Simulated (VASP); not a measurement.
# CaZn (I4/mmm) in VASP: further runs

The runs below take CaZn through single point, with PBEsol.

Everything below comes from runs of VASP 6.6.1. Logs are shortened: lines on timing, memory, paths and dates and some standing lists are left out, and cuts for length are marked.

## Step 1: The cell of the first run

It takes space group I4/mmm (No. 139, tetragonal). Conventional cell: a = 4.002 Å, b = 4.002 Å, c = 7.358 Å, α = 90.00°, β = 90.00°, γ = 90.00°. Within 3.7 Å of Ca (site symmetry 4/mmm) lie 6 Zn at 2.83 to 3.68 Å. Within 3.7 Å of Zn (site symmetry 4/mmm) lie 6 Ca at 2.83 to 3.68 Å.

## Step 2: Single point, PBEsol

INCAR

```
PREC     = Accurate       # precision mode
ENCUT    = 520            # plane-wave cutoff, eV
EDIFF    = 1E-7           # SCF threshold, eV
ISMEAR   = 0              # smearing method
SIGMA    = 0.15           # smearing width, eV
LREAL    = False          # projectors in reciprocal space
LASPH    = True           # aspherical terms in the spheres
NELM     = 100            # most SCF steps
ALGO     = Fast           # electronic algorithm
ISIF     = 2              # what is computed and relaxed
LWAVE    = False          # write WAVECAR
LCHARG   = True           # write CHGCAR
GGA      = PS             # functional
LELF     = True           # ELF
LVHAR    = True         
NBANDS   = 18             # bands
```

KPOINTS

```
Automatic mesh
0
Gamma
  14 14 14
```

POSCAR

```
CaZn
1.0
    0.0000000000      2.8300670161      3.6790871210
    2.8300670161      0.0000000000      3.6790871210
    2.8300670161      2.8300670161      0.0000000000
Ca Zn
1 1
Direct
    0.0000000000      0.0000000000      0.0000000000
    0.5000000000      0.5000000000      0.5000000000
```

Potentials or basis: VASP PAW PBE potentials, release 64 (Ca_sv, Zn).

The run is started by

```console
> cat potpaw_PBE.64/Ca_sv/POTCAR potpaw_PBE.64/Zn/POTCAR > POTCAR
> mpirun -np 1 vasp_std > vasp.out
```

OUTCAR:

```text
PREC = Accurate
   ENCUT = 520
   EDIFF = 1E-7
   ISMEAR = 0
   LREAL = False
   LASPH = True
   NELM = 100
   ISIF = 2
   GGA = PS

 ion  position               nearest neighbor table
   1  0.000  0.000  0.000-   2 2.83   2 2.83   2 2.83   2 2.83
   2  0.500  0.500  0.500-   1 2.83   1 2.83   1 2.83   1 2.83

  LATTYP: Found a body centered tetragonal cell.
 ALAT       =     4.0023191566
 C/A-ratio  =     1.8384776311

  Lattice vectors:

 A1 = (  -2.8300670161,   0.0000000000,   3.6790871210)
 A2 = (   2.8300670161,   0.0000000000,   3.6790871210)
 A3 = (   0.0000000000,   2.8300670161,  -3.6790871210)

Analysis of symmetry for initial positions (statically):
=====================================================================
 Subroutine PRICEL returns:
 Original cell was already a primitive cell.

 Routine SETGRP: Setting up the symmetry group for a
 body centered tetragonal supercell.

 Subroutine GETGRP returns: Found 16 space group operations
 (whereof 16 operations were pure point group operations)
 out of a pool of 16 trial point group operations.

The static configuration has the point symmetry D_4h.

Analysis of symmetry for dynamics (positions and initial velocities):
=====================================================================
 Subroutine PRICEL returns:
 Original cell was already a primitive cell.

 Routine SETGRP: Setting up the symmetry group for a
 body centered tetragonal supercell.

 Subroutine GETGRP returns: Found 16 space group operations
 (whereof 16 operations were pure point group operations)
 out of a pool of 16 trial point group operations.

The dynamic configuration has the point symmetry D_4h.

 Subroutine INISYM returns: Found 16 space group operations
 (whereof 16 operations are pure point group operations),
 and found     1 'primitive' translations

----------------------------------------------------------------------------------------

                                     Primitive cell

  volume of cell :      58.9337

  direct lattice vectors                    reciprocal lattice vectors
     0.000000000  2.830067016  3.679087121    -0.176674261  0.176674261  0.135903278
     2.830067016  0.000000000  3.679087121     0.176674261 -0.176674261  0.135903278
     2.830067016  2.830067016  0.000000000     0.176674261  0.176674261 -0.135903278

  length of vectors
     4.641655024  4.641655024  4.002319157     0.284424490  0.284424490  0.284424490

[... 78 lines left out ...]
   ENCUT  =  520.0 eV  38.22 Ry    6.18 a.u.   8.63  8.63  7.44*2*pi/ulx,y,z
   NELM   =    100;   NELMIN=  2; NELMDL= -5     # of ELM steps
   EDIFF  = 0.1E-06   stopping-criterion for ELM
   LREAL  =      F    real-space projection
   EDIFFG = 0.1E-05   stopping-criterion for IOM
   NSW    =      0    number of steps for IOM
   IBRION =     -1    ionic relax: 0-MD 1-quasi-New 2-CG
   NFREE  =      0    steps in history (QN), initial steepest desc. (CG)
   ISIF   =      2    stress and relaxation
   ISYM   =      2    0-nonsym 1-usesym 2-fastsym
   POTIM  = 0.5000    time-step for ionic-motion
   TEBEG  =    0.0;   TEEND  =   0.0 temperature during run
   PSTRESS=    0.0 pullay stress
   NELECT =      22.0000    total number of electrons
   NUPDOWN=      -1.0000    fix difference up-down
   EMIN   =  10.00;   EMAX   =-10.00  energy-range for DOS
   EFERMI =   0.00;   METHOD = LEGACY
   ISMEAR =     0;   SIGMA  =   0.15  broadening in eV -4-tet -1-fermi 0-gaus
   EFERMI_NEDOS =   21; number of points for ismear=-14 and -15
   IALGO  =     68    algorithm
   IMIX   =      4    mixing-type and parameters
     AMIX     =   0.40;   BMIX     =  1.00
     AMIX_MAG =   1.60;   BMIX_MAG =  1.00
  volume/ion in A,a.u.               =      29.47       198.85
  Fermi-wavevector in a.u.,A,eV,Ry     =   1.178767  2.227546 18.905174  1.389491
  Thomas-Fermi vector in A             =   2.315090
   LORBIT       =      0    0 simple, 1 ext, 2 COOP (PROOUT), +10 PAW based schemes
   GGA     = PS    functional components
   LHFCALC =     F    Hartree Fock is set to
   AEXX    =    0.0000 exact exchange contribution
   IVDW    =     0    specifies the selected vdW correction
   LEPSILON=     F    determine dielectric tensor
   LRPA    =     F    only Hartree local field effects (RPA)
 non-spin polarized calculation
 RMM-DIIS sequential band-by-band and
 Gauss-broadening in eV      SIGMA  =   0.15
  energy-cutoff  :      520.00
  volume of cell :       58.93
 maximum number of plane-waves:      1621
   NGX = 17   NGY = 17   NGZ = 15

 number of electron      22.0000004 magnetization

 Free energy of the ion-electron system (eV)
  ---------------------------------------------------
  ext. energy  EPLUGINS =         0.00000000
  ---------------------------------------------------
  free energy    TOTEN  =        -3.21793277 eV

  energy without entropy =       -3.20388429  energy(sigma->0) =       -3.21090853

 E-fermi :   1.6033     XC(G=0):  -8.7307

 val. band max:        1.5979093146   @ k =   0.3571   0.0714   0.1429
 cond. band min:       1.6097368133   @ k =  -0.2857   0.0714   0.3571
 fundamental gap:      0.0118274987
 Fermi energy:         1.6032685289

 k-point     1 :       0.0000    0.0000    0.0000
  band No.  band energies     occupation
      1     -39.6379      2.00000
      2     -20.7237      2.00000
      3     -20.7237      2.00000
      4     -20.7144      2.00000
      5      -5.8906      2.00000
      6      -5.8874      2.00000
[... 481 lines left out ...]
      5      -5.8749      2.00000
      6      -5.8733      2.00000
[... 10 lines left out ...]
     17       6.8205      0.00000
     18       7.2195      0.00000

 [... further k-points ...]

------------------------ aborting loop because EDIFF is reached ----------------------------------------

  FORCE on cell =-STRESS in cart. coord.  units (eV):
  Direction    XX          YY          ZZ          XY          YZ          ZX
  --------------------------------------------------------------------------------------
  -------------------------------------------------------------------------------------
  Total        2.3981947      2.3981947     -2.6208355      0.0000000     -0.0000000      0.0000000
  in kB       65.1975845     65.1975845    -71.2503228      0.0000000     -0.0000000      0.0000000
  external PRESSURE =      19.7149487 kB  Pullay stress =       0.0000000 kB

 VOLUME and BASIS-vectors are now :
 -----------------------------------------------------------------------------
  energy-cutoff  :      520.00
  volume of cell :       58.93
      direct lattice vectors                 reciprocal lattice vectors
     0.000000000  2.830067016  3.679087121    -0.176674261  0.176674261  0.135903278
     2.830067016  0.000000000  3.679087121     0.176674261 -0.176674261  0.135903278
     2.830067016  2.830067016  0.000000000     0.176674261  0.176674261 -0.135903278

 POSITION                                       TOTAL-FORCE (eV/Angst)
 -----------------------------------------------------------------------------------
      0.00000      0.00000      0.00000        -0.000000     -0.000000      0.000000
      2.83007      2.83007      3.67909         0.000000      0.000000      0.000000
 -----------------------------------------------------------------------------------
    total drift:                                0.000000      0.000000      0.000000

  FREE ENERGIE OF THE ION-ELECTRON SYSTEM (eV)
  ---------------------------------------------------
  free  energy   TOTEN  =        -3.2179327652 eV

  energy  without entropy=       -3.2038842858  energy(sigma->0) =       -3.21090853
```

OSZICAR:

```text
N       E                     dE             d eps       ncg     rms          rms(c)
DAV:   1     0.142126024017E+03    0.14213E+03   -0.10938E+04  8784   0.135E+03
DAV:   2     0.234000271745E+01   -0.13979E+03   -0.13704E+03  9352   0.301E+02
DAV:   3    -0.320958530816E+01   -0.55496E+01   -0.55112E+01 11466   0.672E+01
DAV:   4    -0.340047662231E+01   -0.19089E+00   -0.19040E+00 12616   0.873E+00
DAV:   5    -0.340260397726E+01   -0.21274E-02   -0.21268E-02 10730   0.942E-01    0.334E+00
RMM:   6    -0.323423054463E+01    0.16837E+00   -0.92201E-01 10867   0.852E+00    0.185E+00
RMM:   7    -0.322069341199E+01    0.13537E-01   -0.63338E-02 11655   0.284E+00    0.998E-01
RMM:   8    -0.321784099682E+01    0.28524E-02   -0.21079E-02 12279   0.120E+00    0.101E-01
RMM:   9    -0.321780856611E+01    0.32431E-04   -0.27060E-03 12588   0.445E-01    0.406E-02
RMM:  10    -0.321788127539E+01   -0.72709E-04   -0.93401E-04 13236   0.220E-01    0.144E-02
RMM:  11    -0.321791281547E+01   -0.31540E-04   -0.27263E-04 14010   0.107E-01    0.797E-03
RMM:  12    -0.321792403452E+01   -0.11219E-04   -0.11483E-04 14562   0.562E-02    0.244E-03
RMM:  13    -0.321792956389E+01   -0.55294E-05   -0.40696E-05 15493   0.281E-02    0.128E-03
RMM:  14    -0.321793175354E+01   -0.21897E-05   -0.17218E-05 15211   0.163E-02    0.731E-04
RMM:  15    -0.321793240345E+01   -0.64991E-06   -0.57696E-06 14129   0.104E-02    0.357E-04
RMM:  16    -0.321793277056E+01   -0.36711E-06   -0.29245E-06 12905   0.682E-03    0.194E-04
RMM:  17    -0.321793276524E+01    0.53174E-08    0.11286E-07 11857   0.488E-03
   1 F= -.32179328E+01 E0= -.32109085E+01  d E =-.140485E-01
```

stdout:

```text
POSCAR found type information on POSCAR CaZn
 POSCAR found :  2 types and       2 ions
 scaLAPACK will be used
[... 39 lines left out ...]
 num prob WARNING in EDDRMM: call to ZHEGV failed, returncode =   6  3     11
 num prob  num prob  num prob  num prob  num prob  num prob  num prob  num prob  num prob  num prob  num prob  num prob  num prob  num prob  num prob  num prob  num prob  num prob  num prob  num prob  num prob  num prob  num prob  num prob  num prob  num prob  num prob  num prob  num prob  num prob  num prob WARNING in EDDRMM: call to ZHEGV failed, returncode =   6  3      7
 num prob  num prob  num prob  num prob WARNING in EDDRMM: call to ZHEGV failed, returncode =   8  4     10
 num prob  num prob  num prob  num prob  num prob  num prob RMM:  17    -0.321793276524E+01    0.53174E-08    0.11286E-07 11857   0.488E-03
```

Run time: 11 min. Hardware: 1 thread of Oxide Virtual Turin-like, shared host; peak memory 0.37 GiB.

Results:

```yaml
Free_energy: -3.2179 eV
Pressure: 2.0 GPa
Band_gap_on_the_k_mesh: zero (bands 11 and 12 overlap by 2.64 eV)
```

Levels at points of the mesh, in eV from the Fermi level:
```tsv
k point	band 7	band 8	band 9	band 10	band 11	band 12	band 13	band 14	band 15	band 16
(0.00, 0.00, 0.00)	-7.35	-7.29	-7.29	-5.98	1.84	2.12	3.05	3.05	3.73	3.97
(0.50, 0.00, 0.00)	-7.31	-7.27	-7.26	-3.63	-2.05	0.49	1.24	3.77	3.86	4.26
(0.50, 0.50, 0.00)	-7.36	-7.26	-7.26	-4.53	-1.57	1.26	3.33	3.33	3.88	4.09
(0.50, 0.00, 0.50)	-7.33	-7.29	-7.28	-3.50	-0.47	1.21	1.22	2.28	3.30	3.55
```

Caveat: the stress differs along the axes, from -7 to 7 GPa; the PAW data sets were made with another functional, which shifts forces and pressure a little.

## Step 3: Single point, PBEsol

INCAR

```
PREC = Accurate ; ENCUT = 520
EDIFF = 1E-7 ; ISMEAR = 0
SIGMA = 0.15 ; LREAL = False
LASPH = True ; NELM = 80
ALGO = Fast ; ISIF = 2
LWAVE = False ; LCHARG = False
GGA = PS ; NBANDS = 18
```

KPOINTS

```
regular mesh
0
Gamma
  14 14 14
```

POSCAR

```
CaZn
1.0
    0.0000000000      3.1757664871      2.9217051681
    3.1757664871      0.0000000000      2.9217051681
    3.1757664871      3.1757664871      0.0000000000
Ca Zn
1 1
Direct
    0.0000000000      0.0000000000      0.0000000000
    0.5000000000      0.5000000000      0.5000000000
```

Potentials or basis: VASP PAW PBE potentials, release 64 (Ca_sv, Zn).

The run is started by

```console
> cat potpaw_PBE.64/Ca_sv/POTCAR potpaw_PBE.64/Zn/POTCAR > POTCAR
> mpirun -np 1 vasp_std > vasp.out
```

OUTCAR:

```text
PREC = Accurate
   ENCUT = 520
   EDIFF = 1E-7
   ISMEAR = 0
   LREAL = False
   LASPH = True
   NELM = 80
   ISIF = 2
   GGA = PS

 ion  position               nearest neighbor table
   1  0.000  0.000  0.000-   2 2.92   2 2.92
   2  0.500  0.500  0.500-   1 2.92   1 2.92

  LATTYP: Found a body centered tetragonal cell.
 ALAT       =     4.4912120370
 C/A-ratio  =     1.3010764774

  Lattice vectors:

 A1 = (   0.0000000000,  -3.1757664871,  -2.9217051681)
[... 689 lines left out ...]
 [... further k-points ...]

------------------------ aborting loop because EDIFF is reached ----------------------------------------

  FORCE on cell =-STRESS in cart. coord.  units (eV):
  Direction    XX          YY          ZZ          XY          YZ          ZX
  --------------------------------------------------------------------------------------
  -------------------------------------------------------------------------------------
  Total       -1.2323477     -1.2323477      1.1320241      0.0000000     -0.0000000      0.0000000
  in kB      -33.5027393    -33.5027393     30.7753314      0.0000000     -0.0000000      0.0000000
  external PRESSURE =     -12.0767158 kB  Pullay stress =       0.0000000 kB

 VOLUME and BASIS-vectors are now :
 -----------------------------------------------------------------------------
  energy-cutoff  :      520.00
  volume of cell :       58.93
      direct lattice vectors                 reciprocal lattice vectors
     0.000000000  3.175766487  2.921705168    -0.157442306  0.157442306  0.171132942
     3.175766487  0.000000000  2.921705168     0.157442306 -0.157442306  0.171132942
     3.175766487  3.175766487  0.000000000     0.157442306  0.157442306 -0.171132942

 POSITION                                       TOTAL-FORCE (eV/Angst)
 -----------------------------------------------------------------------------------
      0.00000      0.00000      0.00000         0.000000     -0.000000     -0.000000
      3.17577      3.17577      2.92171        -0.000000      0.000000      0.000000
 -----------------------------------------------------------------------------------
    total drift:                                0.000000     -0.000000      0.000000

  FREE ENERGIE OF THE ION-ELECTRON SYSTEM (eV)
  ---------------------------------------------------
  free  energy   TOTEN  =        -3.6356011154 eV

  energy  without entropy=       -3.6205067924  energy(sigma->0) =       -3.62805395
```

OSZICAR:

```text
N       E                     dE             d eps       ncg     rms          rms(c)
DAV:   1     0.140790721050E+03    0.14079E+03   -0.10875E+04  8792   0.135E+03
DAV:   2     0.167753213942E+01   -0.13911E+03   -0.13641E+03  9252   0.301E+02
DAV:   3    -0.360858257375E+01   -0.52861E+01   -0.52461E+01 11408   0.661E+01
[... 11 lines left out ...]
RMM:  15    -0.363560046373E+01   -0.74371E-06   -0.55774E-06 13645   0.805E-03    0.392E-04
RMM:  16    -0.363560079828E+01   -0.33455E-06   -0.29510E-06 12576   0.529E-03    0.146E-04
RMM:  17    -0.363560095220E+01   -0.15392E-06   -0.15191E-06 11447   0.372E-03    0.104E-04
RMM:  18    -0.363560106201E+01   -0.10981E-06   -0.10179E-06 10682   0.277E-03    0.511E-05
RMM:  19    -0.363560111544E+01   -0.53436E-07   -0.59819E-07  9840   0.215E-03
   1 F= -.36356011E+01 E0= -.36280540E+01  d E =-.150943E-01
```

It took 11 min on 1 thread of Oxide Virtual Turin-like, shared host; peak memory 0.37 GiB.

Results:

* Free energy: -3.6356 eV
* Pressure: -1.2 GPa
* Band gap on the k mesh: zero (bands 11 and 12 overlap by 3.09 eV)

Stress tensor (GPa, compression positive):
```
-3.35  0.00  0.00
 0.00 -3.35  0.00
 0.00  0.00  3.08
```

Levels at points of the mesh, in eV from the Fermi level:
```tsv
k point	band 9	band 10	band 11	band 12	band 13	band 14
(0.00, 0.00, 0.00)	-7.14	-5.96	2.40	2.40	2.77	3.06
(0.50, 0.00, 0.00)	-7.12	-3.67	-2.07	0.95	1.15	3.72
(0.50, 0.50, 0.00)	-7.14	-3.48	-0.68	1.04	1.68	1.68
(0.50, 0.00, 0.50)	-7.09	-3.77	-1.13	1.16	2.12	2.40
```

Caveat: the stress differs along the axes, from -3 to 3 GPa; the PAW data sets were made with another functional, which shifts forces and pressure a little.
